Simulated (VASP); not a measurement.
# A VASP study of Ti2Te2P (r2SCAN): structure first, properties next, part 4 of 6

What structure and properties does r2SCAN give Ti2Te2P, and how near are they to the measured ones? The start is a computed cell from the Materials Project.

VASP 6.6.1; r2SCAN, no spin polarisation; plane waves and PAW (Ti_sv, Te, P).

Still holding for the runs below: This run has no spin polarisation, although Ti can carry a moment. Its electron count is odd, so without a moment it is a metal by construction.

So far. Step 4 (Band structure (r2SCAN)): There is no gap at this level. Step 5 (Density of states (r2SCAN)): The finer mesh and the other smearing move the Fermi level by +0.02 eV from the 8×8×8 run, a small shift, which tests the Fermi level alone. Of the states within 0.3 eV of the Fermi level, the largest shares in the PAW spheres are Ti d 53 % and Te p 10 %. The rest lies in smaller channels or between the spheres. The relaxed cell has a = 3.651, c = 29.701 Å (conventional setting).

## 6. Independent-particle dielectric function (r2SCAN)

LOPTICS sums transitions from filled to empty bands. NBANDS is raised for it.

INCAR reads:

```
SYSTEM = Ti2Te2P
PREC = Accurate
ENCUT = 400
EDIFF = 1E-06
NELM = 100
ISMEAR = 0
SIGMA = 0.05
LREAL = .FALSE.
ALGO = Normal
METAGGA = R2SCAN
LASPH = .TRUE.
NBANDS = 60
LORBIT = 11
LWAVE = .FALSE.
LCHARG = .FALSE.
KPAR = 4
LOPTICS = .TRUE.
NEDOS = 1500
CSHIFT = 0.1
```

POSCAR reads:

```
Ti2Te2P
1.0
    1.8255097304      3.1618756026      0.0000000000
   -1.8255097304      3.1618756026      0.0000000000
    0.0000000000     -2.1079170684      9.9003859843
Ti Te P
2 2 1
Direct
    0.6221403776      0.6221403776      0.8664211327
    0.3778596224      0.3778596224      0.1335788673
    0.2278490104      0.2278490104      0.6835470311
    0.7721509896      0.7721509896      0.3164529689
    0.0000000000      0.0000000000      0.0000000000
```

KPOINTS reads:

```
Automatic mesh
0
Gamma
12 12 12
0 0 0
```

The projector-augmented-wave data sets are Ti_sv, Te and P (PBE family, release 64).

The run is started by

```sh
mpirun -np 4 vasp_std
```

Output:

```text
[... set-up lines as in an earlier step ...]
 entering main loop
       N       E                     dE             d eps       ncg     rms          rms(c)
DAV:   1     0.327148562880E+03    0.32715E+03   -0.13891E+04 22728   0.578E+02
DAV:   2    -0.528284219968E+02   -0.37998E+03   -0.35551E+03 23256   0.204E+02
DAV:   3    -0.997644374319E+02   -0.46936E+02   -0.45187E+02 32056   0.695E+01
DAV:   4    -0.103702745911E+03   -0.39383E+01   -0.38208E+01 32284   0.173E+01
DAV:   5    -0.103813158039E+03   -0.11041E+00   -0.11036E+00 27520   0.268E+00    0.188E+01
DAV:   6    -0.916691281758E+02    0.12144E+02   -0.13245E+01 26100   0.253E+01    0.923E+00
DAV:   7    -0.910788456725E+02    0.59028E+00   -0.51210E+00 29412   0.102E+01    0.609E+00
DAV:   8    -0.908616101623E+02    0.21724E+00   -0.74230E-01 28988   0.378E+00    0.292E+00
DAV:   9    -0.908844748265E+02   -0.22865E-01   -0.10269E-01 27480   0.141E+00    0.489E-01
DAV:  10    -0.908833808939E+02    0.10939E-02   -0.69299E-03 29120   0.370E-01    0.284E-01
DAV:  11    -0.908837079345E+02   -0.32704E-03   -0.47831E-04 27536   0.821E-02    0.202E-01
DAV:  12    -0.908838011856E+02   -0.93251E-04   -0.20177E-04 27560   0.753E-02    0.927E-02
DAV:  13    -0.908838510862E+02   -0.49901E-04   -0.12227E-04 26016   0.435E-02    0.435E-02
DAV:  14    -0.908838491870E+02    0.18993E-05   -0.74395E-06 26820   0.942E-03    0.277E-02
DAV:  15    -0.908838496896E+02   -0.50261E-06   -0.19143E-06 25252   0.645E-03
   1 F= -.90883850E+02 E0= -.90882597E+02  d E =-.250588E-02
 optical routines
 imaginary and real dielectric function
 direction            1
 direction            2
 direction            3
```

The job ended after 7.4 min (4 MPI ranks of Intel Xeon 6975P-C (Granite Rapids), shared host; peak memory 5.4 GiB).

Parts of OUTCAR (step 6):

```text
   k-points           NKPTS =    189   k-points in BZ     NKDIM =    189   number of bands    NBANDS=     60

   NELECT =      41.0000    total number of electrons

 E-fermi :   7.0577

 k-point     1 :       0.0000    0.0000    0.0000
  band No.  band energies     occupation
    ...
     16       6.1923      2.00000
     17       6.1924      2.00000
     18       6.6974      2.00000
     19       6.9524      1.99712
     20       6.9524      1.99712
     21       7.2756      0.00000
     22       8.1392      0.00000
     23       8.1392      0.00000
     24       8.4534      0.00000
     25       8.4534      0.00000
    ...

  Total        0.0119181      0.0119181      0.0558038     -0.0000000     -0.0000000      0.0000000
  in kB        0.1670726      0.1670726      0.7822813     -0.0000000     -0.0000000      0.0000000
  external PRESSURE =       0.3721421 kB  Pullay stress =       0.0000000 kB

 POSITION                                       TOTAL-FORCE (eV/Angst)
 -----------------------------------------------------------------------------------
      0.00000      2.10792      8.57790         0.000000      0.000000     -0.056334
      0.00000      2.10792      1.32248         0.000000     -0.000000      0.056334
      0.00000      0.00000      6.76738         0.000000      0.000000      0.016113
      0.00000      4.21583      3.13301         0.000000     -0.000000     -0.016113
      0.00000      0.00000      0.00000         0.000000      0.000000      0.000000
 -----------------------------------------------------------------------------------
    total drift:                                0.000000      0.000000      0.000000

  FREE ENERGIE OF THE ION-ELECTRON SYSTEM (eV)
  ---------------------------------------------------
  free  energy   TOTEN  =       -90.8838496896 eV

  energy  without entropy=      -90.8813438142  energy(sigma->0) =      -90.88259675

 plasma frequency squared (from intraband transitions) (eV^2)
  --------------------------------------------------------------------------------------
      14.531      -0.000       0.000
       0.000      14.531       0.000
      -0.000       0.000       1.747

[... 7 parts as in an earlier step ...]

[... 9 further parts left out ...]
```

These are independent-particle spectra without excitons or local fields, and fine structure depends on the mesh and on CSHIFT. The intraband (Drude) part is not in this spectrum.

Numbers from this step:

```
SCF cycles              : 15
bands                   : 60
free energy (TOTEN)     : -90.8838 eV
energy at zero smearing : -90.8826 eV
Fermi energy            : 7.058 eV
pressure                : 0.03721 GPa
```

The imaginary dielectric function has structure finer than the step of the table below, so its rows give means over 1 eV, whole bins alone (the curve runs from 0 to 25.0 eV). Peaks (eV: height): xx 0.6: 11.4, 1.8: 17.2, 3.0: 18.6; zz 0.4: 10.8, 1.8: 19.8, 8.6: 7.24.

Imaginary dielectric function against photon energy; means over each step:

| photon energy (eV) | xx | zz |
| --- | --- | --- |
| 1 | 10.4 | 6.03 |
| 2 | 15.5 | 16.4 |
| 3 | 16.5 | 13.3 |
| 4 | 8.79 | 8.42 |
| 5 | 6.44 | 7.64 |
| 6 | 4.70 | 6.03 |
| 7 | 4.81 | 4.90 |
| 8 | 5.20 | 5.90 |
| 9 | 4.70 | 5.73 |
| 10 | 3.22 | 3.59 |
| 11 | 2.41 | 2.75 |
| 12 | 1.77 | 2.07 |
| 13 | 1.46 | 1.38 |
| 14 | 0.993 | 0.911 |
| 15 | 0.654 | 0.596 |
| 16 | 0.417 | 0.431 |
| 17 | 0.321 | 0.331 |
| 18 | 0.257 | 0.237 |
| 19 | 0.184 | 0.190 |
| 20 | 0.155 | 0.154 |
| 21 | 0.133 | 0.129 |
| 22 | 0.0926 | 0.0921 |
| 23 | 0.0650 | 0.0656 |
| 24 | 0.0504 | 0.0462 |

Real dielectric function against photon energy:

| photon energy (eV) | xx | zz |
| --- | --- | --- |
| 0 | 25.6 | 24.7 |
| 1 | 17.2 | 18.5 |
| 2 | 9.97 | 10.8 |
| 3 | 2.63 | 2.56 |
| 4 | -2.67 | 0.638 |
| 5 | 0.154 | 1.25 |
| 6 | -0.170 | -0.280 |
| 7 | 0.666 | 1.09 |
| 8 | 0.274 | 1.10 |
| 9 | -1.88 | -1.98 |
| 10 | -1.43 | -2.40 |
| 11 | -1.64 | -1.74 |
| 12 | -1.25 | -1.76 |
| 13 | -1.16 | -1.65 |
| 14 | -1.07 | -1.33 |
| 15 | -0.791 | -0.852 |
| 16 | -0.538 | -0.607 |
| 17 | -0.281 | -0.381 |
| 18 | -0.131 | -0.191 |
| 19 | 0.0350 | -0.0321 |
| 20 | 0.162 | 0.102 |
| 21 | 0.232 | 0.185 |
| 22 | 0.326 | 0.275 |
| 23 | 0.402 | 0.356 |
| 24 | 0.471 | 0.434 |

Force by atom:

| atom | x (eV/Å) | y (eV/Å) | z (eV/Å) | size |
| --- | --- | --- | --- | --- |
| Ti1 | 0.0000 | 0.0000 | -0.0563 | 0.0563 |
| Ti2 | 0.0000 | 0.0000 | 0.0563 | 0.0563 |
| Te3 | 0.0000 | 0.0000 | 0.0161 | 0.0161 |
| Te4 | 0.0000 | 0.0000 | -0.0161 | 0.0161 |
| P5 | 0.0000 | 0.0000 | 0.0000 | 0.0000 |

## 7. Zone-centre phonons (r2SCAN)

Zone-centre modes test whether the atoms sit at a minimum within this cell. IBRION = 6 takes the force constants from differences of forces between displaced cells, so the forces must be tight.

INCAR reads:

```
SYSTEM = Ti2Te2P
PREC = Accurate
ENCUT = 400
EDIFF = 1E-08
NELM = 100
ISMEAR = 1
SIGMA = 0.2
LREAL = .FALSE.
ALGO = Normal
METAGGA = R2SCAN
LASPH = .TRUE.
NBANDS = 26
LORBIT = 11
LWAVE = .FALSE.
LCHARG = .FALSE.
KPAR = 4
IBRION = 6
NFREE = 2
POTIM = 0.015
ISIF = 2
NSW = 1
```

POSCAR is that of step 6.

KPOINTS reads:

```
Automatic mesh
0
Gamma
10 10 10
0 0 0
```

The run is started by

```sh
mpirun -np 4 vasp_std
```

Output:

```text
[... set-up lines as in an earlier step ...]
 entering main loop
       N       E                     dE             d eps       ncg     rms          rms(c)
DAV:   1     0.328688631697E+03    0.32869E+03   -0.17316E+04  6088   0.133E+03
DAV:   2    -0.485106492776E+02   -0.37720E+03   -0.37097E+03  6386   0.418E+02
DAV:   3    -0.982269251375E+02   -0.49716E+02   -0.48661E+02 10462   0.130E+02
DAV:   4    -0.103462046289E+03   -0.52351E+01   -0.52143E+01  9134   0.367E+01
DAV:   5    -0.103816383501E+03   -0.35434E+00   -0.35417E+00  9328   0.811E+00    0.188E+01
DAV:   6    -0.916274012093E+02    0.12189E+02   -0.47590E+01  8224   0.587E+01    0.102E+01
DAV:   7    -0.909954961605E+02    0.63191E+00   -0.14509E+01  8258   0.217E+01    0.560E+00
DAV:   8    -0.908541395871E+02    0.14136E+00   -0.18033E+00  9114   0.748E+00    0.330E+00
DAV:   9    -0.908971209138E+02   -0.42981E-01   -0.24076E-01  8628   0.271E+00    0.134E+00
DAV:  10    -0.908841145635E+02    0.13006E-01   -0.11279E-01  8768   0.216E+00    0.310E-01
DAV:  11    -0.908851962372E+02   -0.10817E-02   -0.37475E-03  8662   0.424E-01    0.387E-01
DAV:  12    -0.908856288525E+02   -0.43262E-03   -0.39723E-03  9704   0.406E-01    0.124E-01
DAV:  13    -0.908854918316E+02    0.13702E-03   -0.80517E-04  8312   0.197E-01    0.405E-02
DAV:  14    -0.908854957307E+02   -0.38991E-05   -0.43262E-05  7566   0.411E-02    0.352E-02
DAV:  15    -0.908854939818E+02    0.17488E-05   -0.23959E-05  9314   0.286E-02    0.416E-03
DAV:  16    -0.908854949246E+02   -0.94281E-06   -0.20745E-06  7534   0.890E-03    0.499E-03
DAV:  17    -0.908854951836E+02   -0.25895E-06   -0.27390E-07  9924   0.313E-03    0.224E-03
DAV:  18    -0.908854952927E+02   -0.10912E-06   -0.12553E-07  6768   0.247E-03    0.261E-03
DAV:  19    -0.908854953087E+02   -0.15967E-07   -0.11976E-08  3958   0.861E-04    0.112E-03
DAV:  20    -0.908854953141E+02   -0.53915E-08   -0.34772E-09  3742   0.451E-04
   1 F= -.90885495E+02 E0= -.90887117E+02  d E =0.486503E-02
 Found     6 degrees of freedom:
 Finite differences POTIM= 0.01500 DOF=   6
 bond charge predicted
       N       E                     dE             d eps       ncg     rms          rms(c)
DAV:   1    -0.908725655358E+02    0.12930E-01   -0.88788E-01 29700   0.180E+01    0.198E-01
DAV:   2    -0.908840253150E+02   -0.11460E-01   -0.11501E-01 26362   0.270E+00    0.811E-02
DAV:   3    -0.908844903403E+02   -0.46503E-03   -0.33970E-03 39554   0.449E-01    0.591E-02
DAV:   4    -0.908845187116E+02   -0.28371E-04   -0.35870E-04 39052   0.239E-01    0.482E-02
DAV:   5    -0.908845100996E+02    0.86120E-05   -0.25388E-04 40818   0.207E-01    0.114E-02
DAV:   6    -0.908845112278E+02   -0.11282E-05   -0.28442E-05 34672   0.523E-02    0.794E-03
DAV:   7    -0.908845112175E+02    0.10313E-07   -0.33251E-06 39976   0.160E-02    0.591E-03
DAV:   8    -0.908845110507E+02    0.16681E-06   -0.96085E-07 39516   0.169E-02    0.189E-03
DAV:   9    -0.908845110915E+02   -0.40821E-07   -0.32050E-07 34016   0.452E-03    0.498E-04
DAV:  10    -0.908845110999E+02   -0.83519E-08   -0.21885E-08 22108   0.131E-03
   2 F= -.90884511E+02 E0= -.90886121E+02  d E =0.482841E-02
[... from here on, the cycles between the ionic steps are left out ...]
   3 F= -.90884511E+02 E0= -.90886121E+02  d E =0.482839E-02
   4 F= -.90883259E+02 E0= -.90884956E+02  d E =0.509078E-02
   5 F= -.90884843E+02 E0= -.90886390E+02  d E =0.464329E-02
   6 F= -.90885035E+02 E0= -.90886655E+02  d E =0.485861E-02
   7 F= -.90885035E+02 E0= -.90886655E+02  d E =0.485867E-02
   8 F= -.90884844E+02 E0= -.90886474E+02  d E =0.489084E-02
   9 F= -.90884190E+02 E0= -.90885801E+02  d E =0.483208E-02
  10 F= -.90884132E+02 E0= -.90885753E+02  d E =0.486248E-02
  11 F= -.90884132E+02 E0= -.90885753E+02  d E =0.486246E-02
  12 F= -.90884118E+02 E0= -.90885742E+02  d E =0.487141E-02
 Finite differences progress:
  Degree of freedom:   6/  6
  Displacement:        1/  2
  Total:              11/ 12
 bond charge predicted
       N       E                     dE             d eps       ncg     rms          rms(c)
DAV:   1    -0.908830396508E+02    0.10782E-02   -0.54608E-01  6062   0.277E+00    0.374E-01
DAV:   2    -0.908885486730E+02   -0.55090E-02   -0.87946E-02  8584   0.279E+00    0.572E-01
DAV:   3    -0.908841851126E+02    0.43636E-02   -0.37046E-02  9892   0.124E+00    0.166E-01
DAV:   4    -0.908840863723E+02    0.98740E-04   -0.11916E-03  6762   0.216E-01    0.988E-02
DAV:   5    -0.908841078395E+02   -0.21467E-04   -0.17843E-04  8194   0.893E-02    0.534E-02
DAV:   6    -0.908841149754E+02   -0.71358E-05   -0.64641E-05  9490   0.656E-02    0.237E-02
DAV:   7    -0.908841172952E+02   -0.23199E-05   -0.17410E-05  8540   0.277E-02    0.109E-02
DAV:   8    -0.908841180038E+02   -0.70861E-06   -0.25556E-06  9030   0.128E-02    0.649E-03
DAV:   9    -0.908841178696E+02    0.13424E-06   -0.79654E-07  8574   0.607E-03    0.303E-03
DAV:  10    -0.908841178441E+02    0.25542E-07   -0.41460E-07  9230   0.421E-03    0.155E-03
DAV:  11    -0.908841178702E+02   -0.26099E-07   -0.67367E-08  6248   0.169E-03    0.968E-04
DAV:  12    -0.908841178675E+02    0.26748E-08   -0.54479E-09  3652   0.649E-04
  13 F= -.90884118E+02 E0= -.90885742E+02  d E =0.487141E-02
 Finite differences progress:
  Degree of freedom:   6/  6
  Displacement:        2/  2
  Total:              12/ 12
```

It took 40 min on 4 MPI ranks; peak memory 5.7 GiB; 2.7 h of CPU time.

[end of part 4 of 6]

[Lines on the potential files, build, host, timing and source positions are cut from VASP's logs without a mark.]

[Logs are printed without paths, hosts, clocks, repeated set-up lines and the standing remarks that a program may print on its own settings, such as how far it seeks lower states.]

[Hosts, paths, dates, database ids (printed as entryN), source tags and the programs' standing remarks are cut or masked in the printed files.]

[A measured line is paired with the nearest computed mode of its activity, which favours agreement.]

[In band tables of VASP the shares of atoms and orbitals are scaled to a sum of 1 inside the atoms' spheres.]
